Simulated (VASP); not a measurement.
## Dielectric function of GaN

Wanted: where GaN absorbs light, and how strongly it screens. The cell is of the wurtzite type, one of the forms listed for this formula. The start is a cell from a database of measured crystal structures.

Calculated with VASP 6.6.1; PBE; plane waves and PAW (Ga_d, N), in the first sound run; inputs show where later runs differ.

The database entry behind the starting cell differs from later determinations by our own check (about 0.3 % short, ideal inner coordinate), so it need not match the best structure at ambient conditions.

### 1. Set-up

The structure is hexagonal, space group P6_3mc (No. 186). Conventional cell: a = 3.180 Å, b = 3.180 Å, c = 5.166 Å, α = 90.00°, β = 90.00°, γ = 120.00°. Ga has 4 N at 1.94 to 1.95 Å nearest. Nearest to N lie 4 Ga at 1.94 to 1.95 Å. Farther neighbours and most contacts between anions are not listed.

As a file:

```xyz
4
Lattice="3.1800 0.0000 0.0000 -1.5900 2.7540 0.0000 0.0000 0.0000 5.1660" Properties=species:S:1:pos:R:3 pbc="T T T"
Ga    1.5900    0.9180    2.5830
Ga    0.0000    1.8360    0.0000
N     1.5900    0.9180    4.5203
N     0.0000    1.8360    1.9373
```

### 2. Ground state

The ground state comes first.

The input, INCAR:

```
SYSTEM = GaN
PREC = Accurate
ENCUT = 520
EDIFF = 1E-07
NELM = 100
ISMEAR = 0
SIGMA = 0.05
LREAL = .FALSE.
ALGO = Normal
GGA = PE
NBANDS = 24
LORBIT = 11
LWAVE = .FALSE.
LCHARG = .FALSE.
KPAR = 4
```

The input, POSCAR:

```
GaN
1.0
    3.1800000000      0.0000000000      0.0000000000
   -1.5900000000      2.7539607840      0.0000000000
    0.0000000000      0.0000000000      5.1660000000
Ga N
2 2
Direct
    0.6666666667      0.3333333333      0.5000000000
    0.3333333333      0.6666666667      0.0000000000
    0.6666666667      0.3333333333      0.8750000000
    0.3333333333      0.6666666667      0.3750000000
```

The input, KPOINTS:

```
Automatic mesh
0
Gamma
8 8 5
0 0 0
```

The projector-augmented-wave data sets are Ga_d and N (PBE family, release 64).

The run is started by

```console
$ mpirun -np 4 vasp_std
```

Output:

```text
[banner, memory and clock lines left out]
running    4 mpi-ranks, on    1 nodes
 distrk:  each k-point on    1 cores,    4 groups
 distr:  one band on    1 cores,    1 groups

 POSCAR found type information on POSCAR GaN
 POSCAR found :  2 types and       4 ions
 LDA part: xc-table for (Slater+PW92), standard interpolation
 POSCAR, INCAR and KPOINTS ok, starting setup
 FFT: planning ... GRIDC
 FFT: planning ... GRID_SOFT
 FFT: planning ... GRID
 WAVECAR not read
 entering main loop
       N       E                     dE             d eps       ncg     rms          rms(c)
DAV:   1     0.270208291065E+03    0.27021E+03   -0.18039E+04  1552   0.279E+03
DAV:   2     0.344120312196E+01   -0.26677E+03   -0.25343E+03  1624   0.511E+02
DAV:   3    -0.273768322559E+02   -0.30818E+02   -0.30547E+02  1680   0.141E+02
DAV:   4    -0.283210844535E+02   -0.94425E+00   -0.94297E+00  1952   0.279E+01
DAV:   5    -0.283357277212E+02   -0.14643E-01   -0.14636E-01  1688   0.306E+00    0.110E+01
DAV:   6    -0.241788130993E+02    0.41569E+01   -0.12663E+01  2448   0.534E+01    0.306E+00
DAV:   7    -0.242969192379E+02   -0.11811E+00   -0.16385E+00  1560   0.100E+01    0.273E+00
DAV:   8    -0.242934713709E+02    0.34479E-02   -0.18690E-01  2232   0.661E+00    0.763E-01
DAV:   9    -0.242765163680E+02    0.16955E-01   -0.75797E-02  2512   0.469E+00    0.329E-01
DAV:  10    -0.242773142461E+02   -0.79788E-03   -0.42476E-03  1632   0.631E-01    0.121E-01
DAV:  11    -0.242772203079E+02    0.93938E-04   -0.11824E-03  2224   0.608E-01    0.268E-02
DAV:  12    -0.242772322208E+02   -0.11913E-04   -0.12385E-04  1496   0.816E-02    0.165E-02
DAV:  13    -0.242772325609E+02   -0.34009E-06   -0.31725E-05  2408   0.891E-02    0.127E-02
DAV:  14    -0.242772327149E+02   -0.15407E-06   -0.46751E-06  1960   0.227E-02    0.459E-03
DAV:  15    -0.242772327076E+02    0.73269E-08   -0.41391E-07  1816   0.439E-03
   1 F= -.24277233E+02 E0= -.24277233E+02  d E =-.453985E-17
```

It took 42 s on 4 MPI ranks of AMD EPYC 7R43, shared host; peak memory 0.57 GiB.

Lines that name or quote the potential files are left out of all logs, and their timing lines are given in words.

From OUTCAR (step 2):

```text
ion  position               nearest neighbor table
   1  0.667  0.333  0.500-   3 1.94   4 1.95   4 1.95   4 1.95
   2  0.333  0.667  0.000-   4 1.94   3 1.95   3 1.95   3 1.95
   3  0.667  0.333  0.875-   1 1.94   2 1.95   2 1.95   2 1.95
   4  0.333  0.667  0.375-   2 1.94   1 1.95   1 1.95   1 1.95

  LATTYP: Found a hexagonal cell.
 ALAT       =     3.1800000000
 C/A-ratio  =     1.6245283019

 Subroutine GETGRP returns: Found 12 space group operations
 (whereof  6 operations were pure point group operations)

The static configuration has the point symmetry C_3v.
 The point group associated with its full space group is C_6v.

 Found     30 irreducible k-points:

   k-points           NKPTS =     30   k-points in BZ     NKDIM =     30   number of bands    NBANDS=     24

   dimension x,y,z NGX =    24 NGY =   24 NGZ =   40
   dimension x,y,z NGXF=    48 NGYF=   48 NGZF=   80

   ENCUT  =  520.0 eV  38.22 Ry    6.18 a.u.   5.91  5.91  9.61*2*pi/ulx,y,z

   NELECT =      36.0000    total number of electrons

 k-points in reciprocal lattice and weights: Automatic mesh
   0.00000000  0.00000000  0.00000000       0.003
   0.12500000  0.00000000  0.00000000       0.019
   0.25000000  0.00000000  0.00000000       0.019
   0.37500000 -0.00000000  0.00000000       0.019
   0.50000000  0.00000000  0.00000000       0.009
   0.12500000  0.12500000  0.00000000       0.019
   0.25000000  0.12500000  0.00000000       0.038
   0.37500000  0.12500000  0.00000000       0.038
   0.25000000  0.25000000  0.00000000       0.019
[...]
0.25000000  0.25000000  0.40000000       0.038
   0.37500000  0.25000000  0.40000000       0.038

 average (electrostatic) potential at core
       1 -63.3818       2 -63.3818       3 -61.9353       4 -61.9353

 E-fermi :   5.7111

 k-point     1 :       0.0000    0.0000    0.0000
  band No.  band energies     occupation
    ...
     14       4.3688      2.00000
     15       4.3688      2.00000
     16       5.3710      2.00000
     17       5.4314      2.00000
     18       5.4314      2.00000
     19       7.4026      0.00000
     20       9.7295      0.00000
     21      14.6872      0.00000
     22      15.3468      0.00000
     23      15.3468      0.00000
    ...

 k-point     2 :       0.1250    0.0000    0.0000
  band No.  band energies     occupation
    ...
     14       3.3111      2.00000
     15       4.0574      2.00000
     16       4.2780      2.00000
     17       5.2109      2.00000
     18       5.2946      2.00000
     19       8.4451      0.00000
     20      10.5893      0.00000
     21      14.0962      0.00000
     22      14.6067      0.00000
     23      15.7210      0.00000
    ...

 k-point     3 :       0.2500    0.0000    0.0000
  band No.  band energies     occupation
    ...
     14       1.3991      2.00000
     15       2.5649      2.00000
     16       3.4132      2.00000
     17       4.6844      2.00000
     18       4.9403      2.00000
     19       9.7706      0.00000
     20      11.4000      0.00000
     21      12.8296      0.00000
     22      13.9952      0.00000
     23      15.6824      0.00000
    ...

  Total        1.8487751      1.8487751      2.4650329      0.0000000      0.0000000      0.0000000
  in kB       65.4719684     65.4719684     87.2959365      0.0000000      0.0000000      0.0000000
  external PRESSURE =      72.7466244 kB  Pullay stress =       0.0000000 kB

  energy-cutoff  :      520.00
  volume of cell :       45.24
      direct lattice vectors                 reciprocal lattice vectors
     3.180000000  0.000000000  0.000000000     0.314465409  0.181556688  0.000000000
    -1.590000000  2.753960784  0.000000000     0.000000000  0.363113377  0.000000000
     0.000000000  0.000000000  5.166000000     0.000000000  0.000000000  0.193573364

 POSITION                                       TOTAL-FORCE (eV/Angst)
 -----------------------------------------------------------------------------------
      1.59000      0.91799      2.58300        -0.000000      0.000000     -0.134740
     -0.00000      1.83597      0.00000         0.000000     -0.000000     -0.134740
      1.59000      0.91799      4.52025         0.000000      0.000000      0.134740
     -0.00000      1.83597      1.93725        -0.000000     -0.000000      0.134740
 -----------------------------------------------------------------------------------
    total drift:                               -0.000001     -0.000001     -0.000224

  FREE ENERGIE OF THE ION-ELECTRON SYSTEM (eV)
  ---------------------------------------------------
  free  energy   TOTEN  =       -24.2772327076 eV

  energy  without entropy=      -24.2772327076  energy(sigma->0) =      -24.27723271

 total charge
# of ion       s       p       d       tot
------------------------------------------
    1        0.789   0.910  10.186  11.885
    2        0.789   0.910  10.186  11.885
    3        1.224   2.531   0.000   3.755
    4        1.224   2.531   0.000   3.755
--------------------------------------------------
tot          4.026   6.881  20.372  31.280

[... 3 further parts left out ...]
```

The gap is read on the k-mesh alone, so it is an upper bound where the band edges lie off the mesh.

This step gave:

```
free energy (TOTEN)            : -24.28 eV
Fermi energy                   : 5.711 eV
pressure                       : 7.275 GPa
gap on the k-mesh              : 1.971 eV
least direct gap on the k-mesh : 1.971 eV
```

The cell has a gap of 1.97 eV on this mesh and a pressure of +7.3 GPa, which holds the misfit of the given cell and coordinates with this functional, and any error of cutoff, mesh and data sets. Spin-orbit coupling is left out, which can shift or reorder these edges. Forces of up to 0.13 eV/Å remain in these settings.

### 3. Spectrum

LOPTICS sums the direct transitions; the mesh is finer and NBANDS larger than for the ground state.

Edit INCAR of step 2 so:

```diff
@@ -10,4 +10,3 @@
 GGA = PE
-NBANDS = 24
-LORBIT = 11
+NBANDS = 40
 LWAVE = .FALSE.
@@ -15 +14,4 @@
 KPAR = 4
+LOPTICS = .TRUE.
+NEDOS = 2000
+CSHIFT = 0.15
```

POSCAR is that of step 2.

The input, KPOINTS:

```
Automatic mesh
0
Gamma
11 11 6
0 0 0
```

The run is started by

```console
$ mpirun -np 4 vasp_std
```

Output:

```text
[... set-up lines as in an earlier step ...]
 entering main loop
       N       E                     dE             d eps       ncg     rms          rms(c)
DAV:   1     0.318767721034E+03    0.31877E+03   -0.14746E+04  6792   0.169E+03
DAV:   2     0.173013578339E+02   -0.30147E+03   -0.26715E+03  5152   0.450E+02
DAV:   3    -0.269957733859E+02   -0.44297E+02   -0.43392E+02  5976   0.114E+02
DAV:   4    -0.283198283922E+02   -0.13241E+01   -0.13223E+01  5920   0.215E+01
DAV:   5    -0.283360046422E+02   -0.16176E-01   -0.16176E-01  6224   0.239E+00    0.110E+01
DAV:   6    -0.242130586893E+02    0.41229E+01   -0.40684E+00  8616   0.321E+01    0.315E+00
DAV:   7    -0.242981728938E+02   -0.85114E-01   -0.12251E+00  5544   0.612E+00    0.271E+00
DAV:   8    -0.243010731667E+02   -0.29003E-02   -0.12925E-01  7488   0.282E+00    0.154E+00
DAV:   9    -0.242770499242E+02    0.24023E-01   -0.28611E-02  7168   0.227E+00    0.457E-01
DAV:  10    -0.242777601090E+02   -0.71018E-03   -0.76443E-03  5912   0.415E-01    0.257E-01
DAV:  11    -0.242777002614E+02    0.59848E-04   -0.26579E-04  6776   0.290E-01    0.113E-01
DAV:  12    -0.242776877545E+02    0.12507E-04   -0.42533E-05  6400   0.451E-02    0.663E-02
DAV:  13    -0.242776868093E+02    0.94526E-06   -0.18362E-05  6368   0.360E-02    0.310E-02
DAV:  14    -0.242776862550E+02    0.55430E-06   -0.15547E-06  5808   0.777E-03    0.847E-03
DAV:  15    -0.242776863499E+02   -0.94899E-07   -0.42411E-07  6168   0.302E-03
   1 F= -.24277686E+02 E0= -.24277686E+02  d E =-.948074E-12
 optical routines
 imaginary and real dielectric function
 recalculating local potential from charge density
 direction            1
 direction            2
 direction            3
```

The job ended after 99 s (4 MPI ranks; peak memory 1.2 GiB; 6.5 min of CPU time).

Parts of OUTCAR (step 3):

```text
 Found     64 irreducible k-points:

   k-points           NKPTS =     64   k-points in BZ     NKDIM =     64   number of bands    NBANDS=     40

   NELECT =      36.0000    total number of electrons

 E-fermi :   5.6446

 k-point     1 :       0.0000    0.0000    0.0000
  band No.  band energies     occupation
    ...
     14       4.3686      2.00000
     15       4.3686      2.00000
     16       5.3708      2.00000
     17       5.4311      2.00000
     18       5.4311      2.00000
     19       7.4024      0.00000
     20       9.7294      0.00000
     21      14.6870      0.00000
     22      15.3467      0.00000
     23      15.3467      0.00000
    ...

 k-point     2 :       0.0909    0.0000    0.0000
  band No.  band energies     occupation
    ...
     14       3.7637      2.00000
     15       4.1953      2.00000
     16       4.7160      2.00000
     17       5.2882      2.00000
     18       5.3585      2.00000
     19       8.0583      0.00000
     20      10.2388      0.00000
     21      14.4362      0.00000
     22      14.8036      0.00000
     23      15.5596      0.00000
    ...

  Total        1.8530120      1.8530120      2.4716129      0.0000000      0.0000000      0.0000000
  in kB       65.6220134     65.6220134     87.5289593      0.0000000      0.0000000      0.0000000
  external PRESSURE =      72.9243287 kB  Pullay stress =       0.0000000 kB

 POSITION                                       TOTAL-FORCE (eV/Angst)
 -----------------------------------------------------------------------------------
      1.59000      0.91799      2.58300         0.000000      0.000000     -0.134704
     -0.00000      1.83597      0.00000        -0.000000     -0.000000     -0.134704
      1.59000      0.91799      4.52025        -0.000000      0.000000      0.134704
     -0.00000      1.83597      1.93725        -0.000000      0.000000      0.134704
 -----------------------------------------------------------------------------------
    total drift:                               -0.000001     -0.000001     -0.000226

  FREE ENERGIE OF THE ION-ELECTRON SYSTEM (eV)
  ---------------------------------------------------
  free  energy   TOTEN  =       -24.2776863499 eV

  energy  without entropy=      -24.2776863499  energy(sigma->0) =      -24.27768635

 plasma frequency squared (from intraband transitions) (eV^2)
  --------------------------------------------------------------------------------------
       0.000       0.000       0.000
       0.000       0.000       0.000
       0.000       0.000       0.000

[... 7 parts as in an earlier step ...]

[... 6 further parts left out ...]
```

These are independent-particle spectra without excitons or local fields, and fine structure depends on the mesh and on CSHIFT.

Numbers from this step:

- Fermi energy: 5.645 eV
- pressure: 7.292 GPa

The imaginary dielectric function has structure finer than the step of the table below, so its rows give means over 1 eV, whole bins alone (the curve runs from 0 to 25.0 eV). Peaks (eV: height): xx 6.4: 8.13, 8.1: 7.46, 8.8: 7.58, 11.0: 6.61; zz 2.8: 2.15, 4.1: 2.60, 6.0: 9.43, 6.7: 8.49, 7.7: 9.10, 10.7: 8.56.

Absorption under the direct gap is the tail of the CSHIFT broadening, and fine structure depends on the mesh. The imaginary dielectric function by photon energy; means over each step:

| photon energy (eV) | xx | zz |
| --- | --- | --- |
| 1 | 0.0630 | 0.0635 |
| 2 | 0.479 | 0.498 |
| 3 | 1.35 | 1.35 |
| 4 | 1.66 | 1.99 |
| 5 | 2.77 | 2.78 |
| 6 | 5.85 | 6.94 |
| 7 | 6.55 | 7.01 |
| 8 | 6.79 | 6.23 |
| 9 | 6.45 | 4.62 |
| 10 | 5.06 | 5.11 |
| 11 | 6.16 | 7.62 |
| 12 | 4.84 | 4.86 |
| 13 | 2.55 | 2.13 |
| 14 | 1.87 | 1.74 |
| 15 | 1.22 | 1.43 |
| 16 | 0.947 | 1.07 |
| 17 | 0.849 | 0.700 |
| 18 | 0.720 | 0.633 |
| 19 | 0.634 | 0.630 |
| 20 | 0.517 | 0.558 |
| 21 | 0.518 | 0.574 |
| 22 | 0.425 | 0.434 |
| 23 | 0.489 | 0.467 |
| 24 | 0.421 | 0.478 |

Real dielectric function against photon energy:

| photon energy (eV) | xx | zz |
| --- | --- | --- |
| 0 | 5.79 | 5.91 |
| 1 | 5.95 | 6.08 |
| 2 | 6.27 | 6.64 |
| 3 | 6.51 | 6.10 |
| 4 | 6.94 | 7.40 |
| 5 | 8.59 | 9.02 |
| 6 | 7.15 | 6.10 |
| 7 | 5.02 | 3.70 |
| 8 | 2.74 | -0.211 |
| 9 | 0.717 | 2.23 |
| 10 | 0.725 | 1.73 |
| 11 | 0.431 | -0.574 |
| 12 | -2.72 | -3.65 |
| 13 | -2.00 | -2.08 |
| 14 | -1.33 | -1.26 |
| 15 | -1.15 | -1.16 |
| 16 | -0.878 | -1.04 |
| 17 | -0.405 | -0.454 |
| 18 | -0.303 | -0.223 |
| 19 | -0.155 | -0.0682 |
| 20 | -0.00947 | 0.0312 |
| 21 | 0.0868 | 0.0965 |
| 22 | 0.191 | 0.152 |
| 23 | 0.282 | 0.302 |
| 24 | 0.247 | 0.310 |

[end of part 1 of 3]

[Lines on the potential files, build, host, timing and source positions are cut from VASP's logs without a mark.]

[Logs are printed without paths, hosts, clocks, repeated set-up lines and the standing remarks that a program may print on its own settings, such as how far it seeks lower states.]

[Hosts, paths, dates, database ids (printed as entryN), source tags and the programs' standing remarks are cut or masked in the printed files.]
